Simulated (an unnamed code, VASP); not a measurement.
# Al36Ga12N47 (V_N hop (3.1 A)): VASP beside the unnamed code, part 3 of 3

One calculation is typed for both programs; each brings its own data sets. How far apart do they land? The unnamed-code run is a path of several images between two structures; VASP solves one of them, and the two are compared there.

VASP 6.6.1 and the unnamed code.

So far. Step 6 (VASP: single point, PBEsol, pair 2): The run ends at a pressure of -3.20 GPa, with forces up to 1.9 eV/Å.

## 9. VASP: single point, PBEsol, pair 3

Level of this step: PBEsol; plane waves and PAW (Al, Ga_d, N) (VASP).

The same cell, functional and mesh now go to VASP, with its own data sets.

INCAR reads:

```
SYSTEM = Al36Ga12N47
PREC = Accurate
ENCUT = 520
EDIFF = 1E-06
NELM = 120
ISMEAR = 0
SIGMA = 0.01
LREAL = Auto
ALGO = Normal
GGA = PS
NELECT = 496
NBANDS = 320
LORBIT = 11
LWAVE = .FALSE.
LCHARG = .FALSE.
ISIF = 2
ISYM = 0
LASPH = .TRUE.
GGA_COMPAT = .FALSE.
EFERMI = MIDGAP
NCORE = 2
```

POSCAR reads:

```
Al36Ga12N47
1.0
   10.0869230277      0.0000000000      0.0002529055
    0.0000000000      9.3901587298      0.0000000000
   -0.0064480299      0.0000000000     10.8360210313
Al Ga N
36 12 47
Direct
    0.2502154425      0.1625523108      0.0829569928
    0.9977448601      0.1635782785      0.4205280294
[... 1 atom line left out ...]
    0.2448595218      0.1628892593      0.5881096996
[... 2 atom lines left out ...]
    0.2488471119      0.4999797272      0.0846247956
    0.0051927804      0.5000302056      0.4164335482
[... 1 atom line left out ...]
    0.2595339670      0.5002395737      0.6093564550
[... 1 atom line left out ...]
    0.0072460052      0.3286880540      0.6698010410
[... 3 atom lines left out ...]
    0.2447864897      0.8375353630      0.5881610117
[... 1 atom line left out ...]
    0.0073300737      0.6714887556      0.6697998394
[... 1 atom line left out ...]
    0.5034222744      0.1667019744      0.4166748725
[... 1 atom line left out ...]
    0.7484541785      0.1666970756      0.5838509997
[... 3 atom lines left out ...]
    0.5325849444      0.5002937794      0.4076191153
    0.5038478598      0.3325049224      0.1607590618
    0.7924880510      0.5000429849      0.5851354069
    0.4995378895      0.4999965533      0.9134945969
    0.4856656323      0.3290749485      0.6629699363
[... 1 atom line left out ...]
    0.5035108821      0.8335547061      0.4166407251
    0.5038513918      0.6674910596      0.1607011991
    0.7484681436      0.8333243585      0.5838300507
[... 1 atom line left out ...]
    0.4853567616      0.6713046266      0.6627288033
[... 2 atom lines left out ...]
    0.2402237122      0.3038900707      0.3198021890
    0.2446302424      0.3305170966      0.8437345318
    0.2405061532      0.6958079398      0.3201063531
    0.2445209380      0.6696300010      0.8439600784
[... 2 atom lines left out ...]
    0.7543292438      0.3285685672      0.3289406892
[... 1 atom line left out ...]
    0.7545272898      0.6715627692      0.3288902971
[... 3 atom lines left out ...]
    0.3141959499      0.1687646658      0.4248370804
[... 5 atom lines left out ...]
    0.0562577989      0.3327053450      0.3337588365
[... 1 atom line left out ...]
    0.4741383341      0.5005097502      0.5641847750
    0.3135053001      0.3337708222      0.1645201414
[... 1 atom line left out ...]
    0.0654900898      0.5000706735      0.5827353434
    0.3118023131      0.5001168921      0.9229070444
    0.2981196725      0.3239661956      0.6735685159
    0.0564462985      0.6672631614      0.3338178944
[... 1 atom line left out ...]
    0.3142859071      0.8314098009      0.4248978017
    0.3135444821      0.6660599868      0.1647103395
[... 3 atom lines left out ...]
    0.2977971879      0.6765430897      0.6737425725
[... 5 atom lines left out ...]
    0.5596817115      0.1690986325      0.5820916585
[... 2 atom lines left out ...]
    0.5580566923      0.3312135705      0.3281468220
    0.5607801572      0.4999876078      0.0803782286
    0.8115359674      0.5000995335      0.4170013832
[... 1 atom line left out ...]
    0.5530692364      0.3347238413      0.8264255948
[... 1 atom line left out ...]
    0.8150390138      0.3315304980      0.6637370721
    0.5582998810      0.6692010413      0.3279956538
[... 3 atom lines left out ...]
    0.5529204333      0.6651553163      0.8261206893
    0.5596778947      0.8311600714      0.5820141393
[... 1 atom line left out ...]
    0.8151229577      0.6685634589      0.6636960957
```

KPOINTS reads:

```
Points of the shifted mesh
1
Reciprocal
 0.2500000000  0.2500000000  0.2500000000 1
```

The projector-augmented-wave data sets are Al, Ga_d and N (PBE family, release 64).

Launch:

```console
> mpirun -np 8 vasp_std
```

What it wrote:

```text
[... set-up lines as in an earlier step ...]
 entering main loop
       N       E                     dE             d eps       ncg     rms          rms(c)
DAV:   1     0.694895001024E+04    0.69490E+04   -0.18023E+05   640   0.195E+03
DAV:   2     0.131638912513E+04   -0.56326E+04   -0.52365E+04   648   0.574E+02
DAV:   3    -0.591753515867E+03   -0.19081E+04   -0.17541E+04   904   0.246E+02
DAV:   4    -0.818386623223E+03   -0.22663E+03   -0.22331E+03   896   0.917E+01
DAV:   5    -0.831012356137E+03   -0.12626E+02   -0.12544E+02   992   0.249E+01BRMIX: very serious problems
 the old and the new charge density differ
 old charge density:   499.00000 new  496.00000
    0.550E+01
DAV:   6    -0.727465725125E+03    0.10355E+03   -0.35660E+02  1160   0.619E+01    0.189E+01
DAV:   7    -0.728549364926E+03   -0.10836E+01   -0.41051E+01   792   0.137E+01    0.132E+01
DAV:   8    -0.727833891041E+03    0.71547E+00   -0.64558E+00  1064   0.130E+01    0.281E+00
DAV:   9    -0.727644277357E+03    0.18961E+00   -0.14102E+00  1128   0.865E+00    0.130E+00
[...]
DAV:  17    -0.727673069833E+03   -0.98591E-05   -0.15519E-04  1000   0.484E-02    0.826E-03
DAV:  18    -0.727673072605E+03   -0.27726E-05   -0.32193E-05   792   0.194E-02    0.885E-03
DAV:  19    -0.727673072793E+03   -0.18728E-06   -0.32556E-06   504   0.108E-02
   1 F= -.72767307E+03 E0= -.72767307E+03  d E =0.000000E+00
```

Parts of OUTCAR (step 9):

```text
  FREE ENERGIE OF THE ION-ELECTRON SYSTEM (eV)
  ---------------------------------------------------
  free  energy   TOTEN  =      -727.6730727927 eV

  energy  without entropy=     -727.6730727927  energy(sigma->0) =     -727.67307279
```

The run ends at a pressure of -3.23 GPa, with forces up to 0.76 eV/Å.

## 10. Differences

Forces on 10 of the 95 atoms, those with the largest forces and the largest differences (eV/Å; atoms numbered as in POSCAR):

```
atom         unnamed x, y, z            VASP x, y, z
Al26    0.146, -0.006, 0.190    0.149, -0.006, 0.184
Al28    -0.193, 0.000, 0.003    -0.194, 0.000, 0.003
Al30     0.089, 0.050, 0.013     0.088, 0.049, 0.015
Al36    0.102, -0.028, 0.044    0.099, -0.027, 0.047
Ga39  -0.058, -0.056, -0.062  -0.061, -0.068, -0.073
Ga41   -0.070, 0.066, -0.078   -0.073, 0.078, -0.090
 N51   -0.012, 0.010, -0.019   -0.024, 0.024, -0.032
 N59    0.619, -0.044, 0.420    0.621, -0.044, 0.440
 N60  -0.021, -0.004, -0.033  -0.031, -0.006, -0.010
 N68   -0.022, 0.006, -0.039   -0.031, 0.008, -0.017
```

The forces differ by 6.8 meV/Å r.m.s., which is 12.6 % of the r.m.s. force of 0.054 eV/Å (both taken over all components). The cell carries a charge of +3 e against a uniform background, so its pressure also hangs on how the neutralising background is counted, and in a defect's cell a gap may be the spacing between its levels.

## 11. Summary of results

| Quantity | Value |
| --- | --- |
| r.m.s. force difference (single point, PBEsol, pair 1) | 7 meV/Å |
| r.m.s. force difference (single point, PBEsol, pair 2) | 7.0 meV/Å |
| r.m.s. force difference (single point, PBEsol, pair 3) | 6.8 meV/Å |

What this shows: The r.m.s. force difference is 7.0 meV/Å (single point, PBEsol, pair 2), within the 12 meV/Å picked in this series as the mark of a large difference. 4 further pairs of this series are not shown here. Such differences can come from data sets, numerical settings and the points named under the comparisons, not from the functional's error against experiment.

[Lines on the potential files, build, host, timing and source positions are cut from VASP's logs without a mark.]

[Logs are printed without paths, hosts, clocks, repeated set-up lines and the standing remarks that a program may print on its own settings, such as how far it seeks lower states.]

[Hosts, paths, dates, database ids (printed as entryN), source tags and the programs' standing remarks are cut or masked in the printed files.]

[VASP runs that did not converge can be left out without a line of their own.]
